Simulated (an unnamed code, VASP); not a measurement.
# BaMn2Bi2: VASP beside the unnamed code

Wanted: the spread between two codes on one cell, functional and k mesh. The cell is taken from a series of runs on this material, whose earlier steps may have relaxed, scaled, displaced or heated it; both programs get it as it stands.

Program: the unnamed code. Level of theory: plane waves, with VASP 6.6.1 beside it; PBE. Results are calculated unless marked as measured.

### 1. The starting structure

Symmetry: I4/mmm, No. 139, tetragonal system. The conventional cell has a = 4.493 Å, b = 4.493 Å, c = 14.556 Å, α = 90.00°, β = 90.00°, γ = 90.00°. Nearest to Ba lie 8 Bi at 3.72 Å. Mn has 4 Bi at 2.82 Å nearest. Nearest to Bi lie 4 Mn at 2.82 Å and 4 Ba at 3.72 Å. Farther neighbours are not listed.

As a file:

```cif
data_structure
_symmetry_space_group_name_H-M 'I4/mmm'
_symmetry_Int_Tables_number 139
_cell_length_a 4.4926
_cell_length_b 4.4926
_cell_length_c 14.5564
_cell_angle_alpha 90.000
_cell_angle_beta 90.000
_cell_angle_gamma 90.000
_cell_volume 293.79
loop_
_atom_site_label
_atom_site_type_symbol
_atom_site_symmetry_multiplicity
_atom_site_Wyckoff_symbol
_atom_site_fract_x
_atom_site_fract_y
_atom_site_fract_z
_atom_site_occupancy
Ba1 Ba 2 a 0.00000 0.00000 0.00000 1
Mn1 Mn 4 d 0.50000 0.00000 0.25000 1
Bi1 Bi 4 e 0.00000 0.00000 0.36679 1
```

### 2. The unnamed code: relaxation of cell and atoms, PBE

The unnamed code runs on its default PAW (the set named soft_2) files.

The relaxed volume is the usual yardstick between codes: in a stiff, nearly cubic crystal its relative difference is about their pressure difference at one cell divided by the bulk modulus.

The input, input.yaml:

```yaml
crystal:
  lattice:
    - [-2.2462852742, 2.2462852742, 7.2781801451]
    - [2.2462852742, -2.2462852742, 7.2781801451]
    - [2.2462852742, 2.2462852742, -7.2781801451]
  atoms:
    - { symbol: Ba, position: [0.0, 0.0, 0.0] }
    - { symbol: Mn, position: [0.25, 0.75, 0.5], spin: 4.0 }
    - { symbol: Mn, position: [0.75, 0.25, 0.5], spin: -4.0 }
    - { symbol: Bi, position: [0.366788, 0.366788, 0.0] }
    - { symbol: Bi, position: [0.633212, 0.633212, 0.0] }
kpoints:
  mp_grid: { grid: [10, 10, 10] }
hamiltonian:
  xc: pbe
scf:
  occupations: { method: gaussian, width: 0.01 }
output:
  forces: true
  stress: true
  eigenvalues: true
  populations: true
magnetization:
  spin_polarized: true
relax:
  adjacent_minimum: "off"
  f_tol: 0.005
  max_steps: 60
  cell: { stress_tol: 0.03 }
```

Command:

```
$ dft run input.yaml --threads 4 --pin off --max-ram 16384MiB --backend cpu --events-out ev --progress --plain --runs-dir out
```

Numbers of over 12 decimals in the logs are rounded to 6 here.

Log:

```text
basis.fft_grid_basis auto: the FFT boxes are laid along the combinations [[1, 0, 1], [0, 1, 1], [0, 0, 1]] of the cell's own vectors, 4.493, 4.493 and 7.941 Å long. The dense box has 32×32×54 points. Along the cell's own vectors, as sized, it would have 54×54×54, 2.85 times as many. Of the 8 symmetry operations that the crystal satisfies within crystal.symmetry.tolerance (time reversal apart; of a slab, those that ke [...]
Engine: dft, aarch64-unknown-linux-gnu
Pseudopotentials: kind: paw
Pseudopotential: Ba, paw, valence charge 10, recommended cutoff 420 eV (normal), Ba.paw
Pseudopotential: Mn, paw, valence charge 15, recommended cutoff 420 eV (normal), Mn.paw
Pseudopotential: Bi, paw, valence charge 15, recommended cutoff 420 eV (normal), Bi.paw
Functional definition: PBE
  parameter kappa = 0.804
  parameter beta = 0.066725
  exchange = pbe_x(kappa = kappa, mu = beta*pi^2/3)
  correlation = pbe_c(beta = beta)
Crystal: 5 atoms, lattice volume = 146.897 Å³
Basis set: ecut = 420 eV, 2873 PW (Γ), FFT grids on a1+a3, a2+a3, a3, exchange–correlation on 64×64×108 points (8 copies of the dense FFT grid, shifted against one another)
Bands: 47, of which v1, the nominal top of the filled ones, is band 35 counted from 1 (34 counted from 0)
Symmetry: 8 space group operations
Space group: I-4m2 (ITA 119), of the structure as read, at distance tolerance 5.3e-5 Å
Magnetic group: BNS 139.538 (UNI 1198), of the structure as read, at distance tolerance 5.3e-5 Å
k-points: 102 of 1000 (time reversal used)
Non-local potential: Ba, projectors of the file, l = 0: 3, l = 1: 2, l = 2: 2, l = 3: 2
Non-local potential: Mn, projectors of the file, l = 0: 3, l = 1: 2, l = 2: 3, l = 3: 1
Non-local potential: Bi, projectors of the file, l = 0: 2, l = 1: 2, l = 2: 2, l = 3: 2
PAW form: soft (Blöchl's): semilocal exchange-correlation on the pseudo side does not see the compensation charge
PAW one-centre angular grid: Ba, 194 points (default); XC on 64 Gauss nodes
PAW one-centre angular grid: Mn, 590 points (default); XC on 64 Gauss nodes
PAW one-centre angular grid: Bi, 590 points (default); XC on 64 Gauss nodes
Initial density: superposition of atomic densities (chi_scale 0.1, normalization cell, long waves kept (reshape's long-wave potential 0.02 eV rms))
Starting moments: Σ|m| = 8 μB on 2 of 5 sites
Starting magnetic order: antiferromagnet; an inversion exchanges its spin sublattices: spin-degenerate at every k-point
Initial wavefunctions: pseudopotential atomic-orbital guess
Functional: x = pbe(κ = 0.804, μ = 0.219515), c = pbe(β = 0.066725)
SCF iter   1: F=—  HF=-38541.104775 eV  |F-HF|=—  |Δ(HF+E_count)|=         —  Δρ=2.41e-2 (↑2.41e-2 ↓2.41e-2)  dr2=3.78e0  dr2_m=1.96e-1  M=-0.000 μB ∫|m|=8.506 μB  β_m=0.30  ethr=3.10e-3  ⟨swp⟩=8.2  Hψ=43422  notcnv=0  defer=118
Mixer restart at iter 1: flushing history
preconditioner: auto → Kerker (q_TF=auto, 2.411 Å⁻¹)  [metal: Δε(μ)=0.006 eV  Ē_g=13.529 eV  σ=0.010 eV  W_gap=0.34  n_scr=32 (ndim 8)  ℏωp=22.1 eV  f_vac=0.000  D(μ)=2.43/eV (n_scr^D=12)]
spin=Collinear: Kerker preconditioning applied to the charge; magnetization (m = ρ↑ − ρ↓) channel mixes plain (no charge-response kernel on spin).
SCF iter   2: F=—  HF=-38541.278304 eV  |F-HF|=—  |Δ(HF+E_count)|=   1.74e-1  Δρ=1.38e-2 (↑1.38e-2 ↓1.38e-2)  dr2=1.77e0  dr2_m=5.31e-2  M=-0.000 μB ∫|m|=8.520 μB  β_m=0.50  ethr=3.10e-3  ⟨swp⟩=2.8  Hψ=14302  notcnv=0  defer=1205
SCF iter   3: F=—  HF=-38541.346090 eV  |F-HF|=—  |Δ(HF+E_count)|=   6.78e-2  Δρ=5.29e-3 (↑5.29e-3 ↓5.29e-3)  dr2=2.73e-1  dr2_m=2.27e-3  M=-0.000 μB ∫|m|=8.561 μB  β_m=0.55  ethr=2.53e-3  ⟨swp⟩=3.7  Hψ=16275  notcnv=0  defer=1208
SCF iter   4: F=—  HF=-38541.352575 eV  |F-HF|=—  |Δ(HF+E_count)|=         —  Δρ=2.54e-3 (↑2.54e-3 ↓2.54e-3)  dr2=2.72e-2  dr2_m=3.54e-3  M=0.000 μB ∫|m|=8.573 μB  β_m=0.55  ethr=3.90e-4  ⟨swp⟩=4.1  Hψ=21138  notcnv=0  defer=1088
Mixer restart at iter 4: flushing history
SCF iter   5: F=—  HF=-38541.349969 eV  |F-HF|=—  |Δ(HF+E_count)|=   2.61e-3  Δρ=1.19e-3 (↑1.19e-3 ↓1.19e-3)  dr2=1.29e-2  dr2_m=2.86e-4  M=0.000 μB ∫|m|=8.585 μB  β_m=0.78  ethr=3.89e-5  ⟨swp⟩=3.0  Hψ=17600  notcnv=0  defer=1088
SCF iter   6: F=—  HF=-38541.350994 eV  |F-HF|=—  |Δ(HF+E_count)|=   1.02e-3  Δρ=1.15e-3 (↑1.15e-3 ↓1.15e-3)  dr2=6.62e-3  dr2_m=4.63e-5  M=0.000 μB ∫|m|=8.606 μB  β_m=0.70  ethr=1.85e-5  ⟨swp⟩=3.0  Hψ=15235  notcnv=0  defer=1088
[...]
relax step   4: F+E_penalty+E_count = -38541.35222954 eV  Δ(F+E_penalty+E_count) = -1.870e-6 eV  max|allowed force component| = 2.326e-5 eV/Å  Δτ_max = 0.0016 Å  P = +0.001 GPa  Ω = 146.041 Å³  energy of the carried Pulay correction = +1.516e-4 eV  (7 SCF iters, dr2 threshold 4.48e-9 eV, accepted)
Basis set: ecut = 420 eV, 2849 PW (Γ), FFT grids on a1+a3, a2+a3, a3, exchange–correlation on 60×60×108 points (8 copies of the dense FFT grid, shifted against one another)
Initial wavefunctions: pseudopotential atomic-orbital guess (no wavefunctions were taken with the density)
iter 1 solved again at ethr=2.28e-6 eV; its pass at ethr=3.10e-3 eV (dr2=1.59e-3 eV) is discarded
[...]
SCF iter   2: F=—  HF=-38541.352078 eV  |F-HF|=—  |Δ(HF+E_count)|=   1.55e-6  Δρ=1.76e-6 (↑1.76e-6 ↓1.75e-6)  dr2=5.21e-9  dr2_m=8.24e-10  M=0.000 μB ∫|m|=8.587 μB  β_m=0.62  ethr=5.30e-11  ⟨swp⟩=4.3  Hψ=25023  notcnv=0  defer=3
SCF iter   3: F=—  HF=-38541.352078 eV  |F-HF|=—  |Δ(HF+E_count)|=   2.48e-9  Δρ=5.72e-7 (↑5.70e-7 ↓5.72e-7)  dr2=2.01e-9  dr2_m=1.40e-10  M=0.000 μB ∫|m|=8.587 μB  β_m=0.72  ethr=7.44e-12  ⟨swp⟩=2.0  Hψ=15712  notcnv=0  defer=3
SCF iter   4: F=—  HF=-38541.352078 eV  |F-HF|=—  |Δ(HF+E_count)|=   3.83e-9  Δρ=5.74e-7 (↑5.74e-7 ↓5.71e-7)  dr2=1.04e-9  dr2_m=3.63e-10  M=0.000 μB ∫|m|=8.587 μB  β_m=0.86  ethr=2.87e-12  ⟨swp⟩=2.0  Hψ=13847  notcnv=0  defer=3
SCF iter   5: F=—  HF=-38541.352078 eV  |F-HF|=—  |Δ(HF+E_count)|=   2.62e-9  Δρ=3.74e-7 (↑3.74e-7 ↓3.67e-7)  dr2=9.50e-10  dr2_m=2.67e-11  M=0.000 μB ∫|m|=8.587 μB  β_m=0.90  ethr=1.48e-12  ⟨swp⟩=2.0  Hψ=13127  notcnv=0  defer=3
SCF iter   6: F=—  HF=-38541.352078 eV  |F-HF|=—  |Δ(HF+E_count)|=  6.11e-10  Δρ=2.87e-7 (↑2.87e-7 ↓2.68e-7)  dr2=2.66e-10  dr2_m=1.68e-11  M=0.000 μB ∫|m|=8.587 μB  β_m=0.83  ethr=1.36e-12  ⟨swp⟩=2.3  Hψ=16800  notcnv=0  defer=3
SCF iter   7: F=—  HF=-38541.352078 eV  |F-HF|=—  |Δ(HF+E_count)|=  1.53e-10  Δρ=7.84e-8 (↑7.84e-8 ↓7.40e-8)  dr2=3.15e-11  dr2_m=4.02e-13  M=0.000 μB ∫|m|=8.587 μB  β_m=0.91  ethr=1.00e-12  ⟨swp⟩=2.0  Hψ=11884  notcnv=0  defer=3
SCF iter   8: F=—  HF=-38541.352078 eV  |F-HF|=—  |Δ(HF+E_count)|=  2.18e-11  Δρ=1.10e-8 (↑1.10e-8 ↓1.08e-8)  dr2=4.91e-13  dr2_m=8.89e-14  M=0.000 μB ∫|m|=8.587 μB  β_m=0.96  ethr=1.00e-12  ⟨swp⟩=1.2  Hψ=9627  notcnv=0  defer=3
SCF iter   9: F=-38541.352078 eV  HF=-38541.352078 eV  |F-HF|=0.00e0  |Δ(HF+E_count)|=    0.00e0  Δρ=2.95e-9 (↑2.90e-9 ↓2.95e-9)  dr2=9.86e-14  dr2_m=3.05e-15  M=0.000 μB ∫|m|=8.587 μB  ethr=1.00e-12  ⟨swp⟩=5.1  Hψ=44773  notcnv=0
SCF 5 converged in 9 iterations: F = -38541.352078 eV  dr2 = 9.86e-14
relax step   5: F+E_penalty+E_count = -38541.35207847 eV  Δ(F+E_penalty+E_count) = +1.511e-4 eV  max|allowed force component| = 7.818e-6 eV/Å  Δτ_max = 0.0000 Å  P = +0.002 GPa  Ω = 146.041 Å³  stress off target by 7.77e-3 GPa  SCF on the basis re-selected at this cell (its energy is not comparable with the rows above)  (9 SCF iters)
basis re-selected at this cell: Δ(F+E_penalty+E_count) = +1.511e-4 eV, ΔP = +0.000 GPa vs the last step (what re-selecting the basis moved, of the pressure what is left beyond the Pulay correction that the steps carried, after the strain that the cell walked since its last selection, with what the two solves' SCF thresholds leave and, on support functions, any second-order correction that the steps lacked; it is no measure of the basis error at this ecutwfc). The dense FFT grid was sized anew with the basis: this SCF ran on 30×30×54 points, the steps before it on 32×32×54, so part of this shift can come from that change (see relax.cell in the input reference). [rest of the remark cut]
SCF converged after 9 iterations
Magnetization: 0.0000 μB (35.0000 up, 35.0000 down)
Absolute magnetization: 8.5914 μB (∫|ρ↑−ρ↓|, with the PAW one-centre terms)
Spin contamination: 4.3047 ħ² per cell (⟨S²⟩ above its minimum at these occupations)
Per-site moments (μB) at R_I (Å): [(3.476437847497289e-11, 1.532433), (3.893025, 1.159393), (-3.893025, 1.159393), (2.9922671944455885e-10, 1.159393), (2.992271541747379e-10, 1.159393)]
Free energy (F): -38541.352078 eV
Harris-Foulkes:  -38541.352078 eV  (|F-HF|=0.00e0)
Internal energy: -38541.352078 eV  (E = F + TS)
E sigma→0 (E₀):  -38541.352078 eV
Fermi energy:    10.511583 eV
--- Per-component energies (eV) ---
  E_band       = -844.531026
  E_kinetic    = 1377.796589
  E_local      = -9542.219384  (includes V_loc(G=0)·N_el)
  E_nonlocal   = 1672.628091
  E_hartree    = 3789.749657
  E_xc         = -692.430499
  E_vxc        = -708.241940  (∫ρ·V_xc dr)
  E_paw        = -29165.084905  (= ΣΔE_a)
  E_vpaw       = -1223.992789  (= ΣTr[D̂ρ^β])
  E_aug_tail   = -0.000892  (compensation charges beyond the density's cutoff)
  E_ewald      = -5981.790737
  E_smearing   = -0.000000  (= −TS)
  E_closure    = -0.000000  (closes the sum)
  Σ components = -38541.352078   (vs F -38541.352078, Δ=0.00e0)
--- Forces (eV/Å), atoms counted from 1 ---
  atom   1  Ba    -0.00000000     0.00000000     0.00000000
  atom   2  Mn    -0.00000000     0.00000000    -0.00000000
  atom   3  Mn     0.00000000     0.00000000    -0.00000000
  atom   4  Bi    -0.00000000     0.00000000    -0.00000782
  atom   5  Bi     0.00000000     0.00000000     0.00000782
  max |Σ_I F_I| component: 2.78e-17 eV/Å
--- Stress (GPa, compression-positive) ---
       -0.001274       0.000000      -0.000000
        0.000000      -0.001274       0.000000
       -0.000000       0.000000       0.007773
  P = ⅓ Tr σ = 0.0017 GPa (0.017 kbar)
--- Band table (eV; the first three rows and the last of 204) ---
  k-point 0 ↑: bands = [... 31 lower, 8.8658, 10.1782, 10.1782, 10.4230, 10.8257, 10.9484, 11.5611, 11.6372, ... 8 higher]
  k-point 1 ↑: bands = [... 31 lower, 8.8073, 9.6709, 9.7877, 10.4063, 11.0536, 11.0808, 11.5627, 11.8108, ... 8 higher]
  k-point 2 ↑: bands = [... 31 lower, 8.5731, 9.1527, 9.2463, 10.3745, 11.0190, 11.2590, 11.5657, 11.7017, ... 8 higher]
  k-point 101 ↓: bands = [... 31 lower, 8.9446, 8.9446, 10.1749, 10.1749, 10.6274, 10.7092, 11.5620, 11.7305, ... 8 higher]
--- Relaxed structure (4 steps of the walk, 4 accepted, 1 SCFs on fresh bases) ---
  F+E_penalty+E_count = -38541.35207847 eV   max|allowed force component| = 7.818e-6 eV/Å   (the final SCF, on the basis selected at the relaxed cell)
  cell:  # Å, volume = 146.0414 Å³
    - [-2.240170, 2.240170, 7.275355]
    - [2.240170, -2.240170, 7.275355]
    - [2.240170, 2.240170, -7.275355]
  atoms:
    - { symbol: Ba, position: [0, 0, 0] }
    - { symbol: Mn, position: [0.250000, 0.75, 0.5] }
    - { symbol: Mn, position: [0.75, 0.250000, 0.5] }
    - { symbol: Bi, position: [0.366659, 0.366659, 0] }
    - { symbol: Bi, position: [0.633341, 0.633341, 0] }
--- Löwdin populations: 5 sites ---
  site symbol       q [e]    m [muB]
     0     Ba      8.3982     0.0000
     1     Mn     14.2707     4.1083
     2     Mn     14.2707    -4.1083
     3     Bi     16.1728     0.0000
     4     Bi     16.1728     0.0000
  spilling = 0.010213 (of n_electrons = 70.000000)
```

The job ended after 3.7 min (4 threads of Arm Neoverse V2, shared host; peak memory 1.1 GiB).

In the SCF lines HF is the Harris–Foulkes energy and dr2 the Hartree energy of the density residual, in eV; the loop may stop once dr2 is under the threshold and the program's other checks hold. Hψ counts applications of the Hamiltonian.

(Part 1 of 2 ends here.)

[Lines on the potential files, build, host, timing and source positions are cut from VASP's logs without a mark.]

[Logs are printed without paths, hosts, clocks, repeated set-up lines and the standing remarks that a program may print on its own settings, such as how far it seeks lower states.]

[Hosts, paths, dates, database ids (printed as entryN), source tags and the programs' standing remarks are cut or masked in the printed files.]

[VASP runs that did not converge can be left out without a line of their own.]
